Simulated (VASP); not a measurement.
MoPd:

```
Pd Mo
1.0
     1.38767    0.80117    4.64477
    -1.38767    0.80117    4.64477
     0.00000   -1.60234    4.64477
Pd Mo
1 1
Cartesian
  0.0000 0.0000 6.9672
  0.0000 0.0000 0.0000
```

The cell comes from a database or a generator and needn't be the stable form of this composition.

| Quantity | Value |
| --- | --- |
| Program | VASP 6.6.1 |
| Task | relaxation of cell and atoms |
| Functional | PBEsol |
| Potentials or basis | VASP PAW PBE potentials, release 64 (Pd, Mo_sv) |
| Cutoff | 600 eV |
| k mesh | 10 × 10 × 10 |
| Occupations | fermi-dirac, width 0.05 eV |
| Spin | no spin polarisation |

At the start: pressure -10.3 GPa; volume 15.49 Å³/atom.

Question: Where does the relaxation end?

Answer: Over 4 steps the energy falls by 23.4 meV/atom and the volume is 14.80 Å³/atom (-4.5 %); space group R-3m (No. 166, to 0.05 Å).

Step by step:
| step | energy change (eV) | largest force (eV/Å) | pressure (GPa) | volume (Å³) |
| --- | --- | --- | --- | --- |
| 1 | 0.0000 | 0.0000 | -10.28 | 30.98 |
| 2 | 0.2144 | 0.0000 | 32.25 | 26.74 |
| 3 | -0.0467 | 0.0000 | -0.42 | 29.64 |
| 4 | -0.0467 | 0.0000 | -0.06 | 29.60 |

Final structure:
```cif
data_structure
_symmetry_space_group_name_H-M 'P 1'
_symmetry_Int_Tables_number 1
_cell_length_a 4.8405
_cell_length_b 4.8405
_cell_length_c 4.8405
_cell_angle_alpha 32.795
_cell_angle_beta 32.795
_cell_angle_gamma 32.795
_cell_volume 29.60
loop_
_atom_site_label
_atom_site_type_symbol
_atom_site_fract_x
_atom_site_fract_y
_atom_site_fract_z
_atom_site_occupancy
Pd1 Pd 0.50000 0.50000 0.50000 1
Mo1 Mo 0.00000 0.00000 0.00000 1
```

Caveat: the PAW data sets were made with another functional, which shifts forces and pressure a little.

Timing: the PBEsol cell relaxation behind this (2 atoms in its input) needed 2.5 min (wall time) on one MPI rank of Intel Xeon 6975P-C (Granite Rapids). Command: `mpirun -np 1 vasp_std > vasp.out`. The host was shared with other jobs, which can slow a run.
